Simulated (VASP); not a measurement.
# BeS: relaxation of the cell

BeS, F-43m (no. 216), 2 atoms in the cell. HSE06; PAW potentials S, Be (PBE set).

## Input

INCAR.step1:
```
SYSTEM = BeS
PREC = Accurate ; ENCUT = 390
EDIFF = 1E-8 ; ISMEAR = 0
SIGMA = 0.02 ; LREAL = .False.
LASPH = .True. ; ALGO = Normal
NELM = 120 ; LWAVE = .False.
LCHARG = .False. ; GGA = PE
LHFCALC = .True. ; HFSCREEN = 0.2
PRECFOCK = Normal ; IBRION = 2
ISIF = 3 ; NSW = 60
EDIFFG = -0.005 ; KPAR = 8
```

INCAR.step2, as INCAR.step1 but for:
```
- IBRION = 2
- EDIFFG = -0.005
+ IBRION = 1
+ EDIFFG = -0.001
```

KPOINTS:
```
k-points
0
Gamma
  6 6 6
```

POSCAR.step1:
```
BeS
1.0
    0.0000000000      2.4250000000      2.4250000000
    2.4250000000      0.0000000000      2.4250000000
    2.4250000000      2.4250000000      0.0000000000
S Be
1 1
Direct
    0.7500000000      0.7500000000      0.7500000000
    0.0000000000      0.0000000000      0.0000000000
```

Commands (each step's output is kept before the next begins):
```
cat potpaw_PBE.64/S/POTCAR potpaw_PBE.64/Be/POTCAR > POTCAR
cp INCAR.step1 INCAR
cp POSCAR.step1 POSCAR
mpirun -np 8 vasp_std > vasp.out
cp CONTCAR POSCAR
cp INCAR.step2 INCAR
mpirun -np 8 vasp_std > vasp.out
```

## Result

- Volume (A^3): 28.539
- Pressure left (GPa): 0.00
- Ionic steps: 4
- SCF steps in all: 70

Ionic steps (each pass sets up its plane waves anew for its first cell):

| Pass | Step | Energy (eV) | Volume (A^3/atom) | Pressure (GPa) | SCF steps |
|---|---|---|---|---|---|
| 1 | 1 | -11.40734 | 14.2605 | 0.07 | 25 |
| 1 | 2 | -11.40734 | 14.2727 | -0.02 | 12 |
| 2 | 3 | -11.40738 | 14.2727 | -0.02 | 24 |
| 2 | 4 | -11.40738 | 14.2693 | 0.00 | 9 |

The volume after each pass is 14.2727, 14.2692 A^3/atom.

VASP 6.6.1 took 158 s on 8 cores (Intel Xeon Platinum 8488C (Sapphire Rapids)), a shared host.
